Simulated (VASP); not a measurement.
# AgB2 (P6/mmm) in VASP: further runs

Runs on AgB2. Level: r2SCAN. Tasks: single point.

Program: VASP 6.6.1. These are calculated values, not measurements. Logs are shortened: lines on timing, memory, paths and dates and some standing lists are left out, and cuts for length are marked.

## Step 1: The crystal as given

Symmetry: P6/mmm, No. 191, hexagonal system. Conventional cell: a = 3.000 Å, b = 3.000 Å, c = 3.240 Å, α = 90.00°, β = 90.00°, γ = 120.00°. Around Ag (site symmetry 6/mmm) lie 12 B at 2.37 Å. Around B (site symmetry -6m2) lie 3 B at 1.73 Å.

## Step 2: Single point, r2SCAN

File INCAR:

```
SYSTEM = AgB2
PREC = Accurate
ENCUT = 400
EDIFF = 1E-6
ISMEAR = 0
SIGMA = 0.05
LREAL = .False.
LASPH = .True.
NELM = 100
ALGO = Normal
ISIF = 2
LWAVE = .False.
LCHARG = .False.
METAGGA = R2SCAN
LMIXTAU = .True.
ADDGRID = .False.
```

File KPOINTS:

```
regular mesh
0
Gamma
  2 2 2
  0 0 0
```

File POSCAR:

```
AgB2
1.0
    3.0000000000      0.0000000000      0.0000000000
   -1.5000000000      2.5980762114      0.0000000000
    0.0000000000      0.0000000000      3.2400000000
Ag B
1 2
Direct
    0.0172000000      0.0014340000     -0.0107780000
    0.6537670000      0.3220700000      0.4709270000
    0.3421410000      0.7037590000      0.5156140000
```

Potentials or basis: VASP PAW PBE potentials, release 64 (Ag, B).

Launch:

```sh
$ cat potpaw_PBE.64/Ag/POTCAR potpaw_PBE.64/B/POTCAR > POTCAR
$ mpirun -np 1 vasp_std > vasp.out
```

OUTCAR:

```text
SYSTEM = AgB2
   PREC = Accurate
   ENCUT = 400
   EDIFF = 1E-6
   ISMEAR = 0
   LREAL = .False.
   LASPH = .True.
   NELM = 100
   ISIF = 2
   METAGGA = R2SCAN

 Found      8 irreducible k-points:

 Following reciprocal coordinates:
            Coordinates               Weight
  0.000000  0.000000  0.000000      1.000000
  0.500000 -0.000000  0.000000      1.000000
  0.000000  0.500000  0.000000      1.000000
  0.500000  0.500000  0.000000      1.000000
  0.000000  0.000000  0.500000      1.000000
  0.500000 -0.000000  0.500000      1.000000
   k-points           NKPTS =      8   k-points in BZ     NKDIM =      8   number of bands    NBANDS=     12
   number of dos      NEDOS =    301   number of ions     NIONS =      3
   total plane-waves  NPLWV =   9600
   dimension x,y,z NGX =    20 NGY =   20 NGZ =   24
   dimension x,y,z NGXF=    40 NGYF=   40 NGZF=   48
   ions per type =               1   2
   NGX,Y,Z   is equivalent  to a cutoff of  11.08, 11.08, 12.31 a.u.
   NGXF,Y,Z  is equivalent  to a cutoff of  22.17, 22.17, 24.63 a.u.
 SYSTEM =  AgB2
   PREC   = accura    normal or accurate (medium, high low for compatibility)
   ISTART =      0    job   : 0-new  1-cont  2-samecut
   ICHARG =      2    charge: 1-file 2-atom 10-const
   ISPIN  =      1    spin polarized calculation?
   LNONCOLLINEAR =      F non collinear calculations
   LSORBIT =      F    spin-orbit coupling
   LASPH  =      T    aspherical Exc in radial PAW
   ENCUT  =  400.0 eV  29.40 Ry    5.42 a.u.   4.89  4.89  5.28*2*pi/ulx,y,z
   NELM   =    100;   NELMIN=  2; NELMDL= -5     # of ELM steps
   EDIFF  = 0.1E-05   stopping-criterion for ELM
   LREAL  =      F    real-space projection
   EDIFFG = 0.1E-04   stopping-criterion for IOM
   NSW    =      0    number of steps for IOM
   IBRION =     -1    ionic relax: 0-MD 1-quasi-New 2-CG
   NFREE  =      0    steps in history (QN), initial steepest desc. (CG)
   ISIF   =      2    stress and relaxation
   ISYM   =      2    0-nonsym 1-usesym 2-fastsym
   POTIM  = 0.5000    time-step for ionic-motion
   TEBEG  =    0.0;   TEEND  =   0.0 temperature during run
   PSTRESS=    0.0 pullay stress
   NELECT =      17.0000    total number of electrons
   NUPDOWN=      -1.0000    fix difference up-down
   EMIN   =  10.00;   EMAX   =-10.00  energy-range for DOS
   EFERMI =   0.00;   METHOD = LEGACY
   ISMEAR =     0;   SIGMA  =   0.05  broadening in eV -4-tet -1-fermi 0-gaus
   EFERMI_NEDOS =   21; number of points for ismear=-14 and -15
   IALGO  =     38    algorithm
   IMIX   =      4    mixing-type and parameters
     AMIX     =   0.40;   BMIX     =  1.00
     AMIX_MAG =   1.60;   BMIX_MAG =  1.00
  volume/ion in A,a.u.               =       8.42        56.81
  Fermi-wavevector in a.u.,A,eV,Ry     =   1.434779  2.711340 28.008838  2.058591
  Thomas-Fermi vector in A             =   2.554150
   LORBIT       =      0    0 simple, 1 ext, 2 COOP (PROOUT), +10 PAW based schemes
   METAGGA = R2SCAN    functional components
   LHFCALC =     F    Hartree Fock is set to
   AEXX    =    0.0000 exact exchange contribution
   IVDW    =     0    specifies the selected vdW correction
   LEPSILON=     F    determine dielectric tensor
   LRPA    =     F    only Hartree local field effects (RPA)
 non-spin polarized calculation
 Gauss-broadening in eV      SIGMA  =   0.05
  energy-cutoff  :      400.00
  volume of cell :       25.25
 maximum number of plane-waves:       466
 NGX is ok and might be reduce to    20
   NGX =  9   NGY =  9   NGZ = 11

 number of electron      17.0000003 magnetization

 Free energy of the ion-electron system (eV)
  ---------------------------------------------------
  ext. energy  EPLUGINS =         0.00000000
  ---------------------------------------------------
  free energy    TOTEN  =       -32.10178290 eV

  energy without entropy =      -32.09638269  energy(sigma->0) =      -32.09908280

 E-fermi :  11.4487     XC(G=0): -14.2250

 val. band max:       11.4035634405   @ k =   0.0000   0.0000   0.5000
 cond. band min:      11.4795978541   @ k =   0.0000   0.5000   0.5000
 fundamental gap:      0.0760344137
 Fermi energy:        11.4486636514

 k-point     1 :       0.0000    0.0000    0.0000
  band No.  band energies     occupation
      1      -4.4578      2.00000
      2       3.3705      2.00000
      3       3.7928      2.00000
      4       3.9719      2.00000
      5       5.3873      2.00000
      6       5.5654      2.00000
      7       7.4434      2.00000
      8      11.0264      2.00000
      9      12.6880      0.00000
     10      15.5193      0.00000
     11      16.4580      0.00000
     12      17.4795      0.00000

 k-point     2 :       0.5000   -0.0000    0.0000
  band No.  band energies     occupation
      1      -0.2326      2.00000
      2       0.2083      2.00000
      3       2.9544      2.00000
      4       3.4006      2.00000
      5       5.1934      2.00000
      6       6.0786      2.00000
      7       7.1028      2.00000
      8       7.3166      2.00000
      9      14.0579      0.00000
     10      15.2247      0.00000
     11      17.1749      0.00000
     12      17.6173      0.00000

 k-point     3 :       0.0000    0.5000    0.0000
  band No.  band energies     occupation
      1      -0.6363      2.00000
      2       0.4405      2.00000
      3       3.1994      2.00000
      4       3.4578      2.00000
      5       5.0701      2.00000
      6       6.0655      2.00000
      7       7.3016      2.00000
      8       7.5088      2.00000
      9      12.9612      0.00000
     10      15.7121      0.00000
     11      17.4810      0.00000
     12      17.6465      0.00000

 k-point     4 :       0.5000    0.5000    0.0000
  band No.  band energies     occupation
      1      -0.2305      2.00000
      2       0.2224      2.00000
      3       2.9430      2.00000
      4       3.4186      2.00000
      5       5.2118      2.00000
      6       6.0708      2.00000
      7       7.0217      2.00000
      8       7.3170      2.00000
      9      14.0712      0.00000
     10      15.1974      0.00000
     11      17.2542      0.00000
     12      17.6528      0.00000

 k-point     5 :       0.0000    0.0000    0.5000
  band No.  band energies     occupation
      1      -2.3066      2.00000
      2       0.7437      2.00000
      3       4.4210      2.00000
      4       4.5278      2.00000
      5       4.6365      2.00000
      6       4.8585      2.00000
      7       5.7404      2.00000
      8       9.5879      2.00000
      9      11.4036      1.79791
     10      18.0035      0.00000
     11      19.0433      0.00000
     12      20.6003      0.00000

 k-point     6 :       0.5000   -0.0000    0.5000
  band No.  band energies     occupation
      1      -0.9416      2.00000
      2       2.3609      2.00000
      3       2.7452      2.00000
      4       3.2160      2.00000
      5       5.9136      2.00000
      6       5.9912      2.00000
      7       6.1811      2.00000
      8       9.2328      2.00000
      9      10.9287      2.00000
     10      11.9828      0.00000
     11      16.1235      0.00000
     12      20.4307      0.00000

 [... further k-points ...]
[... 5 lines left out ...]
  --------------------------------------------------------------------------------------
  -------------------------------------------------------------------------------------
  Total        5.2761438     12.6355979     10.2089365     -0.0346755     -0.4390042     -0.0813949
  in kB      334.7411139    801.6563310    647.6985628     -2.1999632    -27.8523049     -5.1640399
  external PRESSURE =     594.6986692 kB  Pullay stress =       0.0000000 kB

 VOLUME and BASIS-vectors are now :
 -----------------------------------------------------------------------------
  energy-cutoff  :      400.00
  volume of cell :       25.25
      direct lattice vectors                 reciprocal lattice vectors
     3.000000000  0.000000000  0.000000000     0.333333333  0.192450090  0.000000000
    -1.500000000  2.598076211  0.000000000     0.000000000  0.384900179  0.000000000
     0.000000000  0.000000000  3.240000000     0.000000000  0.000000000  0.308641975

 POSITION                                       TOTAL-FORCE (eV/Angst)
 -----------------------------------------------------------------------------------
      0.04945      0.00373      3.20508        -0.567071     -0.062385      0.254474
      1.47820      0.83676      1.52580         0.241936      0.426069      1.285528
     -0.02922      1.82842      1.67059         0.325135     -0.363684     -1.540002
 -----------------------------------------------------------------------------------
    total drift:                                0.000290     -0.000187      0.000027

  FREE ENERGIE OF THE ION-ELECTRON SYSTEM (eV)
  ---------------------------------------------------
  free  energy   TOTEN  =       -32.1017828981 eV

  energy  without entropy=      -32.0963826944  energy(sigma->0) =      -32.09908280
```

Wall time 8.6 s (1 thread of Intel Xeon 6975P-C (Granite Rapids), shared host); peak memory 0.12 GiB.

The run converged, but some of its settings lie outside the range that counts as converged, so its numbers aren't taken as properties of the crystal.

Results:

```
Free energy            : -32.1018 eV
Pressure               : 59.5 GPa
Largest force          : 1.615 eV/Å
Band gap on the k mesh : none (metal or under the smearing width)
```

Caveat: the k mesh is coarse (spacing up to 1.21 Å⁻¹), so the values aren't converged; the PAW data sets were made with another functional, which shifts forces and pressure a little.

## Step 3: Single point, r2SCAN

Edit INCAR of step 2 so:

```diff
@@ -2,3 +2,3 @@
 PREC = Accurate
-ENCUT = 400
+ENCUT = 460
 EDIFF = 1E-6
```

KPOINTS is that of step 2.

File POSCAR:

```
AgB2
1.0
    3.0000000000      0.0000000000      0.0000000000
   -1.5000000000      2.5980762114      0.0000000000
    0.0000000000      0.0000000000      3.2400000000
Ag B
1 2
Direct
    0.0000000000      0.0000000000      0.0000000000
    0.6666666667      0.3333333333      0.5000000000
    0.3333333333      0.6666666667      0.5000000000
```

Potentials or basis: VASP PAW PBE potentials, release 64 (Ag, B).

Launch:

```sh
$ cat potpaw_PBE.64/Ag/POTCAR potpaw_PBE.64/B/POTCAR > POTCAR
$ mpirun -np 1 vasp_std > vasp.out
```

OUTCAR:

```text
SYSTEM = AgB2
   PREC = Accurate
   ENCUT = 460
   EDIFF = 1E-6
   ISMEAR = 0
   LREAL = .False.
   LASPH = .True.
   NELM = 100
   ISIF = 2
   METAGGA = R2SCAN

 Found      4 irreducible k-points:

 Following reciprocal coordinates:
            Coordinates               Weight
  0.000000  0.000000  0.000000      1.000000
  0.500000 -0.000000  0.000000      3.000000
  0.000000  0.000000  0.500000      1.000000
  0.500000 -0.000000  0.500000      3.000000
   k-points           NKPTS =      4   k-points in BZ     NKDIM =      4   number of bands    NBANDS=     12
   number of dos      NEDOS =    301   number of ions     NIONS =      3
   total plane-waves  NPLWV =  13824
   dimension x,y,z NGX =    24 NGY =   24 NGZ =   24
   dimension x,y,z NGXF=    48 NGYF=   48 NGZF=   48
   ions per type =               1   2
   NGX,Y,Z   is equivalent  to a cutoff of  13.30, 13.30, 12.31 a.u.
   NGXF,Y,Z  is equivalent  to a cutoff of  26.60, 26.60, 24.63 a.u.
 SYSTEM =  AgB2
   PREC   = accura    normal or accurate (medium, high low for compatibility)
   ISTART =      0    job   : 0-new  1-cont  2-samecut
   ICHARG =      2    charge: 1-file 2-atom 10-const
   ISPIN  =      1    spin polarized calculation?
   LNONCOLLINEAR =      F non collinear calculations
   LSORBIT =      F    spin-orbit coupling
   LASPH  =      T    aspherical Exc in radial PAW
   ENCUT  =  460.0 eV  33.81 Ry    5.81 a.u.   5.25  5.25  5.67*2*pi/ulx,y,z
   NELM   =    100;   NELMIN=  2; NELMDL= -5     # of ELM steps
   EDIFF  = 0.1E-05   stopping-criterion for ELM
   LREAL  =      F    real-space projection
   EDIFFG = 0.1E-04   stopping-criterion for IOM
   NSW    =      0    number of steps for IOM
   IBRION =     -1    ionic relax: 0-MD 1-quasi-New 2-CG
   NFREE  =      0    steps in history (QN), initial steepest desc. (CG)
   ISIF   =      2    stress and relaxation
   ISYM   =      2    0-nonsym 1-usesym 2-fastsym
   POTIM  = 0.5000    time-step for ionic-motion
   TEBEG  =    0.0;   TEEND  =   0.0 temperature during run
   PSTRESS=    0.0 pullay stress
   NELECT =      17.0000    total number of electrons
   NUPDOWN=      -1.0000    fix difference up-down
   EMIN   =  10.00;   EMAX   =-10.00  energy-range for DOS
   EFERMI =   0.00;   METHOD = LEGACY
   ISMEAR =     0;   SIGMA  =   0.05  broadening in eV -4-tet -1-fermi 0-gaus
   EFERMI_NEDOS =   21; number of points for ismear=-14 and -15
   IALGO  =     38    algorithm
   IMIX   =      4    mixing-type and parameters
     AMIX     =   0.40;   BMIX     =  1.00
     AMIX_MAG =   1.60;   BMIX_MAG =  1.00
  volume/ion in A,a.u.               =       8.42        56.81
  Fermi-wavevector in a.u.,A,eV,Ry     =   1.434779  2.711340 28.008838  2.058591
  Thomas-Fermi vector in A             =   2.554150
   LORBIT       =      0    0 simple, 1 ext, 2 COOP (PROOUT), +10 PAW based schemes
   METAGGA = R2SCAN    functional components
   LHFCALC =     F    Hartree Fock is set to
   AEXX    =    0.0000 exact exchange contribution
   IVDW    =     0    specifies the selected vdW correction
   LEPSILON=     F    determine dielectric tensor
   LRPA    =     F    only Hartree local field effects (RPA)
 non-spin polarized calculation
 Gauss-broadening in eV      SIGMA  =   0.05
  energy-cutoff  :      460.00
  volume of cell :       25.25
 maximum number of plane-waves:       576
 NGX is ok and might be reduce to    24
   NGX = 11   NGY = 11   NGZ = 11

 number of electron      16.9999993 magnetization

 Free energy of the ion-electron system (eV)
  ---------------------------------------------------
  ext. energy  EPLUGINS =         0.00000000
  ---------------------------------------------------
  free energy    TOTEN  =       -32.21266241 eV

  energy without entropy =      -32.20073676  energy(sigma->0) =      -32.20669959

 E-fermi :  11.7920     XC(G=0): -14.2168

 val. band max:       11.1305316894   @ k =   0.5000  -0.0000   0.5000
 cond. band min:      11.8113023387   @ k =   0.0000   0.0000   0.0000
 fundamental gap:      0.6807706493
 Fermi energy:        11.7920366811

 k-point     1 :       0.0000    0.0000    0.0000
  band No.  band energies     occupation
      1      -4.4285      2.00000
      2       3.4548      2.00000
      3       3.8637      2.00000
      4       3.8637      2.00000
      5       5.5632      2.00000
      6       5.5632      2.00000
      7       7.4196      2.00000
      8      11.8113      0.58581
      9      11.8113      0.58578
     10      16.6058      0.00000
     11      16.6058      0.00000
     12      16.7934      0.00000

 k-point     2 :       0.5000   -0.0000    0.0000
  band No.  band energies     occupation
      1      -0.3135      2.00000
      2       0.2963      2.00000
      3       3.1923      2.00000
      4       3.3972      2.00000
      5       5.2449      2.00000
      6       6.0399      2.00000
      7       7.1515      2.00000
      8       7.3232      2.00000
      9      13.9562      0.00000
     10      15.3912      0.00000
     11      17.3300      0.00000
     12      17.4944      0.00000

 k-point     3 :       0.0000    0.0000    0.5000
  band No.  band energies     occupation
      1      -2.2675      2.00000
      2       0.7484      2.00000
      3       4.5040      2.00000
      4       4.5040      2.00000
      5       4.7811      2.00000
      6       4.7811      2.00000
      7       5.8381      2.00000
      8      10.4073      2.00000
      9      10.4073      2.00000
     10      18.0886      0.00000
     11      20.2297      0.00000
     12      20.2297      0.00000

 k-point     4 :       0.5000   -0.0000    0.5000
  band No.  band energies     occupation
      1      -0.8050      2.00000
      2       2.2851      2.00000
      3       2.6457      2.00000
      4       3.1776      2.00000
      5       6.0515      2.00000
      6       6.1019      2.00000
      7       6.1547      2.00000
      8       9.3214      2.00000
      9      11.1305      2.00000
     10      11.8305      0.27613
     11      16.3855      0.00000
     12      20.7551      0.00000

------------------------ aborting loop because EDIFF is reached ----------------------------------------

  FORCE on cell =-STRESS in cart. coord.  units (eV):
  Direction    XX          YY          ZZ          XY          YZ          ZX
  --------------------------------------------------------------------------------------
  -------------------------------------------------------------------------------------
  Total        8.0617189      8.0617189     11.1244420      0.0000000      0.0000000     -0.0000000
  in kB      511.4699046    511.4699046    705.7821450      0.0000000      0.0000000     -0.0000000
  external PRESSURE =     576.2406514 kB  Pullay stress =       0.0000000 kB

 VOLUME and BASIS-vectors are now :
 -----------------------------------------------------------------------------
  energy-cutoff  :      460.00
  volume of cell :       25.25
      direct lattice vectors                 reciprocal lattice vectors
     3.000000000  0.000000000  0.000000000     0.333333333  0.192450090  0.000000000
    -1.500000000  2.598076211  0.000000000     0.000000000  0.384900179  0.000000000
     0.000000000  0.000000000  3.240000000     0.000000000  0.000000000  0.308641975

 POSITION                                       TOTAL-FORCE (eV/Angst)
 -----------------------------------------------------------------------------------
      0.00000      0.00000      0.00000         0.000000      0.000000      0.000000
      1.50000      0.86603      1.62000        -0.000000      0.000000     -0.000000
     -0.00000      1.73205      1.62000         0.000000      0.000000      0.000000
 -----------------------------------------------------------------------------------
    total drift:                               -0.000000      0.000000      0.000000

  FREE ENERGIE OF THE ION-ELECTRON SYSTEM (eV)
  ---------------------------------------------------
  free  energy   TOTEN  =       -32.2126624105 eV

  energy  without entropy=      -32.2007367614  energy(sigma->0) =      -32.20669959
```

OSZICAR:

```text
N       E                     dE             d eps       ncg     rms          rms(c)
DAV:   1     0.540405554521E+02    0.54041E+02   -0.80615E+03    96   0.124E+03
DAV:   2    -0.366901978983E+02   -0.90731E+02   -0.83111E+02   104   0.271E+02
DAV:   3    -0.394227231416E+02   -0.27325E+01   -0.25315E+01   116   0.470E+01
[... 12 lines left out ...]
DAV:  16    -0.322134942129E+02    0.40522E-02   -0.11677E-03    96   0.340E-01    0.382E-01
DAV:  17    -0.322126798489E+02    0.81436E-03   -0.63021E-04    96   0.261E-01    0.624E-02
DAV:  18    -0.322126608592E+02    0.18990E-04   -0.37589E-05   100   0.672E-02    0.285E-02
DAV:  19    -0.322126625060E+02   -0.16468E-05   -0.59959E-06   108   0.305E-02    0.105E-02
DAV:  20    -0.322126624105E+02    0.95567E-07   -0.22903E-06    88   0.208E-02
   1 F= -.32212662E+02 E0= -.32206700E+02  d E =-.119256E-01
```

stdout:

```text
POSCAR found type information on POSCAR AgB
 POSCAR found :  2 types and       3 ions
 scaLAPACK will be used
 -----------------------------------------------------------------------------
|                                                                             |
|                                                                             |
|     You enforced a specific xc type in the INCAR file but a different       |
|     I HOPE YOU KNOW WHAT YOU ARE DOING!                                     |
|                                                                             |
 -----------------------------------------------------------------------------

 LDA part: xc-table for (None), standard interpolation
 POSCAR, INCAR and KPOINTS ok, starting setup
 FFT: planning ... GRIDC
 FFT: planning ... GRID_SOFT
 FFT: planning ... GRID
 WAVECAR not read
 entering main loop
```

Run time: 8.8 s. Hardware: 1 thread of Intel Xeon 6975P-C (Granite Rapids), shared host; peak memory 0.14 GiB.

The run converged, but some of its settings lie outside the range that counts as converged, so its numbers aren't taken as properties of the crystal.

Results:

```
Free energy            : -32.2127 eV
Pressure               : 57.6 GPa
Band gap on the k mesh : none (metal or under the smearing width)
```

Caveat: the k mesh is coarse (spacing up to 1.21 Å⁻¹), so the values aren't converged; the pressure on the cell as given is tens of GPa; the PAW data sets were made with another functional, which shifts forces and pressure a little.

(Continued in part 2 of 2.)
